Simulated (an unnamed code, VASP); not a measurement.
**Ta2O5: VASP beside the unnamed code**

One calculation is typed for both programs; each brings its own data sets. How far apart do they land? The cell is taken from a series of runs on this material, whose earlier steps may have relaxed, scaled, displaced or heated it; both programs get it as it stands.

Program: the unnamed code. Level of theory: plane waves, with VASP 6.6.1 beside it; LDA, spin-orbit coupling. Results are calculated unless marked as measured.

### 1. Set-up

It takes space group P2/m (No. 10, monoclinic). Conventional cell: a = 3.841 Å, b = 3.863 Å, c = 6.778 Å, α = 90.00°, β = 105.57°, γ = 90.00°. Nearest to Ta lie 6 O at 1.90 to 2.21 Å. Nearest to O lie 2 Ta at 1.93 Å. O has 3 Ta at 1.98 to 2.21 Å nearest. O has 2 Ta at 1.90 Å nearest. Farther neighbours and most contacts between anions are not listed.

Coordinates:

```xyz
7
Lattice="3.8414 0.0000 0.0000 0.0000 3.8627 0.0000 -1.8189 0.0000 6.5290" Properties=species:S:1:pos:R:3 pbc="T T T"
Ta    1.0558    0.0000    5.1665
Ta    0.9667    0.0000    1.3625
O     1.0914    1.9314    5.2123
O     0.9311    1.9314    1.3167
O    -0.8547    0.0000    5.6843
O     2.8771    0.0000    0.8447
O     1.0112    0.0000    3.2645
```

### 2. VASP: single point, LDA, spin-orbit coupling

A single point takes one fixed geometry, so differences don't come from the geometry; what else differs is listed under the comparison.

Lines of VASP's logs that name or quote its potential files are left out.

Input file INCAR:

```
SYSTEM = Ta2O5
PREC = Accurate
ENCUT = 520
EDIFF = 1E-06
NELM = 200
ISMEAR = 0
SIGMA = 0.01
LREAL = .FALSE.
ALGO = Normal
GGA = PW92
LNONCOLLINEAR = .TRUE.
MAGMOM = 0 0 0 0 0 0 0 0 0 0 0 0 0 0 0 0 0 0 0 0 0
NBANDS = 66
GGA_COMPAT = .FALSE.
LASPH = .TRUE.
LSORBIT = .TRUE.
LMAXMIX = 4
LORBIT = 11
LWAVE = .FALSE.
LCHARG = .FALSE.
ISIF = 2
EFERMI = MIDGAP
KPAR = 2
```

Input file POSCAR:

```
Ta2O5
1.0
    3.8414080139      0.0000000000      0.0000000000
    0.0000000000      3.8627157500      0.0000000000
   -1.8189421445      0.0000000000      6.5289594201
Ta O
2 5
Direct
    0.6495307300      0.0000000000      0.7913145300
    0.3504692700      0.0000000000      0.2086854700
    0.6621243000      0.5000000000      0.7983292900
    0.3378757000      0.5000000000      0.2016707100
    0.1897605700      0.0000000000      0.8706212500
    0.8102394300      0.0000000000      0.1293787500
    0.5000000000      0.0000000000      0.5000000000
```

Input file KPOINTS:

```
Automatic mesh
0
Gamma
6 6 4
0 0 0
```

Potentials, in the order of the species: Ta_pv and O (LDA family, release 64).

Command:

```bash
$ mpirun -np 2 vasp_ncl
```

Numbers of over 12 decimals in the logs are rounded to 6 here.

Output:

```text
[banner, memory and clock lines left out]
running    2 mpi-ranks, on    1 nodes
 distrk:  each k-point on    1 cores,    2 groups
 distr:  one band on    1 cores,    1 groups

 POSCAR found type information on POSCAR TaO
 POSCAR found :  2 types and       7 ions
|                                                                             |
|               ----> ADVICE to this user running VASP <----                  |
|                                                                             |
|     You enforced a specific xc type in the INCAR file but a different       |
|     [... a line on the potential file left out ...]
|     I HOPE YOU KNOW WHAT YOU ARE DOING!                                     |
|                                                                             |

 LDA part: xc-table for (Slater(with rela. corr.)+PW92), standard interpolation
 POSCAR, INCAR and KPOINTS ok, starting setup
 FFT: planning ... GRIDC
 FFT: planning ... GRID_SOFT
 FFT: planning ... GRID
 WAVECAR not read
 entering main loop
       N       E                     dE             d eps       ncg     rms          rms(c)
DAV:   1     0.479957974369E+03    0.47996E+03   -0.29211E+04  7392   0.157E+03
DAV:   2    -0.500561249071E+02   -0.53001E+03   -0.51420E+03  8928   0.442E+02
DAV:   3    -0.893958542485E+02   -0.39340E+02   -0.39059E+02  8470   0.124E+02
DAV:   4    -0.901424199287E+02   -0.74657E+00   -0.74428E+00  9232   0.181E+01
DAV:   5    -0.901554798281E+02   -0.13060E-01   -0.13047E-01  8804   0.230E+00    0.518E+01
DAV:   6    -0.761285794188E+02    0.14027E+02   -0.70908E+01  8792   0.541E+01    0.198E+01
DAV:   7    -0.756355282065E+02    0.49305E+00   -0.44880E+00  8392   0.131E+01    0.121E+01
DAV:   8    -0.754656596369E+02    0.16987E+00   -0.47086E-01  9032   0.571E+00    0.126E+00
DAV:   9    -0.754589297863E+02    0.67299E-02   -0.31575E-02  8760   0.139E+00    0.430E-01
DAV:  10    -0.754578141621E+02    0.11156E-02   -0.33208E-03  9036   0.379E-01    0.280E-01
DAV:  11    -0.754575840197E+02    0.23014E-03   -0.14134E-03  8728   0.269E-01    0.809E-02
DAV:  12    -0.754576181058E+02   -0.34086E-04   -0.19187E-04  9288   0.107E-01    0.256E-02
DAV:  13    -0.754576254607E+02   -0.73549E-05   -0.65737E-05  8530   0.570E-02    0.130E-02
DAV:  14    -0.754576265858E+02   -0.11250E-05   -0.86899E-06  9970   0.268E-02    0.579E-03
DAV:  15    -0.754576286979E+02   -0.21121E-05   -0.33977E-06  7480   0.106E-02    0.308E-03
DAV:  16    -0.754576288765E+02   -0.17863E-06   -0.16753E-07  4284   0.299E-03
   1 F= -.75457629E+02 E0= -.75457629E+02  d E =0.000000E+00  mag=     0.0000     0.0000     0.0000
```

From OUTCAR (step 2):

```text
ion  position               nearest neighbor table
   1  0.650  0.000  0.791-   7 1.90   3 1.93   3 1.93   5 1.98   5 2.00   6 2.21   2 3.33   2 3.34

  LATTYP: Found a simple monoclinic cell.
 ALAT       =     3.8414080139
 B/A-ratio  =     1.0055468557
 C/A-ratio  =     1.7643530617
 COS(beta)  =    -0.2683755528

 Subroutine GETGRP returns: Found  4 space group operations
 (whereof  4 operations were pure point group operations)

The static configuration has the point symmetry C_2h.

 Found     56 irreducible k-points:

   k-points           NKPTS =     56   k-points in BZ     NKDIM =     56   number of bands    NBANDS=     66

   dimension x,y,z NGX =    30 NGY =   30 NGZ =   50
   dimension x,y,z NGXF=    60 NGYF=   60 NGZF=  100

   ENCUT  =  520.0 eV  38.22 Ry    6.18 a.u.   7.14  7.18 12.60*2*pi/ulx,y,z

   NELECT =      52.0000    total number of electrons

 k-points in reciprocal lattice and weights: Automatic mesh
   0.00000000  0.00000000  0.00000000       0.007
   0.16666667  0.00000000  0.00000000       0.014
   0.33333333  0.00000000  0.00000000       0.014
   0.50000000  0.00000000  0.00000000       0.007
   0.00000000  0.16666667  0.00000000       0.014
   0.16666667  0.16666667  0.00000000       0.028
   0.33333333  0.16666667  0.00000000       0.028
   0.50000000  0.16666667  0.00000000       0.014
   0.00000000  0.33333333  0.00000000       0.014
[...]
0.33333333  0.50000000  0.50000000       0.014
   0.50000000  0.50000000  0.50000000       0.007

 average (electrostatic) potential at core
       1 -42.3622       2 -42.3622       3 -73.7091       4 -73.7091       5 -74.6130
       6 -74.6130       7 -74.6293

 E-fermi :   1.7722

 k-point     1 :       0.0000    0.0000    0.0000
  band No.  band energies     occupation
    ...
     48      -0.0836      1.00000
     49       0.1192      1.00000
     50       0.1192      1.00000
     51       0.1837      1.00000
     52       0.1837      1.00000
     53       2.8390      0.00000
     54       2.8390      0.00000
     55       3.1436      0.00000
     56       3.1436      0.00000
     57       3.4635      0.00000
    ...

 k-point     2 :       0.1667    0.0000    0.0000
  band No.  band energies     occupation
    ...
     48      -0.0596      1.00000
     49      -0.0309      1.00000
     50      -0.0309      1.00000
     51       0.0201      1.00000
     52       0.0201      1.00000
     53       3.2093      0.00000
     54       3.2093      0.00000
     55       3.5277      0.00000
     56       3.5277      0.00000
     57       3.6842      0.00000
    ...

 k-point     3 :       0.3333    0.0000    0.0000
  band No.  band energies     occupation
    ...
     48      -0.2584      1.00000
     49      -0.2030      1.00000
     50      -0.2030      1.00000
     51       0.0178      1.00000
     52       0.0178      1.00000
     53       3.1153      0.00000
     54       3.1153      0.00000
     55       3.6527      0.00000
     56       3.6527      0.00000
     57       4.3558      0.00000
    ...

  Total       -2.8448819     -2.3962790     -2.8365251      0.0000000      0.0000000     -0.0443076
  in kB      -47.0487050    -39.6297025    -46.9104997      0.0000000      0.0000000     -0.7327599
  external PRESSURE =     -44.5296357 kB  Pullay stress =       0.0000000 kB

  energy-cutoff  :      520.00
  volume of cell :       96.88
      direct lattice vectors                 reciprocal lattice vectors
     3.841408014  0.000000000  0.000000000     0.260321215  0.000000000  0.072524456
     0.000000000  3.862715750  0.000000000     0.000000000  0.258885216  0.000000000
    -1.818942145  0.000000000  6.528959420     0.000000000  0.000000000  0.153163764

 POSITION                                       TOTAL-FORCE (eV/Angst)
 -----------------------------------------------------------------------------------
      1.05576      0.00000      5.16646        -0.036973     -0.000000      0.122112
      0.96671      0.00000      1.36250         0.036973      0.000000     -0.122112
      1.09137      1.93136      5.21226        -0.006708      0.000000      0.012773
      0.93109      1.93136      1.31670         0.006708      0.000000     -0.012773
     -0.85466      0.00000      5.68425         0.002148     -0.000000      0.058329
      2.87713      0.00000      0.84471        -0.002148      0.000000     -0.058329
      1.01123      0.00000      3.26448         0.000000      0.000000      0.000000
 -----------------------------------------------------------------------------------
    total drift:                               -0.000000      0.000000      0.000000

  FREE ENERGIE OF THE ION-ELECTRON SYSTEM (eV)
  ---------------------------------------------------
  free  energy   TOTEN  =       -75.4576288765 eV

  energy  without entropy=      -75.4576288765  energy(sigma->0) =      -75.45762888

 Spin-Orbit-Coupling matrix elements
 Ion:    1  E_soc:     -1.2237188
 Ion:    2  E_soc:     -1.2237188
 Ion:    3  E_soc:     -0.0007208
 Ion:    4  E_soc:     -0.0007208
 Ion:    5  E_soc:     -0.0006401
 Ion:    6  E_soc:     -0.0006401
 Ion:    7  E_soc:     -0.0006984

 total charge
# of ion       s       p       d       tot
------------------------------------------
    1        0.354   6.357   2.140   8.851
    2        0.354   6.357   2.140   8.851
    3        1.562   3.498   0.000   5.060
    4        1.562   3.498   0.000   5.060
    5        1.550   3.531   0.000   5.081
    6        1.550   3.531   0.000   5.081
    7        1.560   3.513   0.000   5.073
--------------------------------------------------
tot          8.492  30.286   4.279  43.057

 magnetization (x)
# of ion       s       p       d       tot
------------------------------------------
    1        0.000   0.000   0.000   0.000
    2        0.000   0.000   0.000   0.000
    3        0.000   0.000   0.000   0.000
    4        0.000   0.000   0.000   0.000
    5        0.000   0.000   0.000   0.000
    6        0.000   0.000   0.000   0.000
    7        0.000   0.000   0.000   0.000
--------------------------------------------------
tot          0.000   0.000   0.000   0.000

 magnetization (y)
# of ion       s       p       d       tot
------------------------------------------
    1        0.000   0.000   0.000   0.000
    2        0.000   0.000   0.000   0.000
    3       -0.000  -0.000   0.000  -0.000
    4       -0.000  -0.000   0.000  -0.000
    5        0.000   0.000   0.000   0.000
    6        0.000   0.000   0.000   0.000
    7       -0.000  -0.000   0.000  -0.000
--------------------------------------------------
tot          0.000  -0.000   0.000  -0.000

 magnetization (z)
# of ion       s       p       d       tot
------------------------------------------
    1        0.000   0.000   0.000   0.000
    2        0.000   0.000   0.000   0.000
    3        0.000   0.000   0.000   0.000
    4        0.000   0.000   0.000   0.000
    5        0.000   0.000   0.000   0.000
    6        0.000   0.000   0.000   0.000
    7        0.000   0.000   0.000   0.000
--------------------------------------------------
tot          0.000   0.000   0.000   0.000

[... 3 further parts left out ...]
```

The run ends at a pressure of -4.45 GPa, with forces up to 0.13 eV/Å.

[end of part 1 of 2]

[Lines on the potential files, build, host, timing and source positions are cut from VASP's logs without a mark.]

[Logs are printed without paths, hosts, clocks, repeated set-up lines and the standing remarks that a program may print on its own settings, such as how far it seeks lower states.]

[Hosts, paths, dates, database ids (printed as entryN), source tags and the programs' standing remarks are cut or masked in the printed files.]

[VASP runs that did not converge can be left out without a line of their own.]
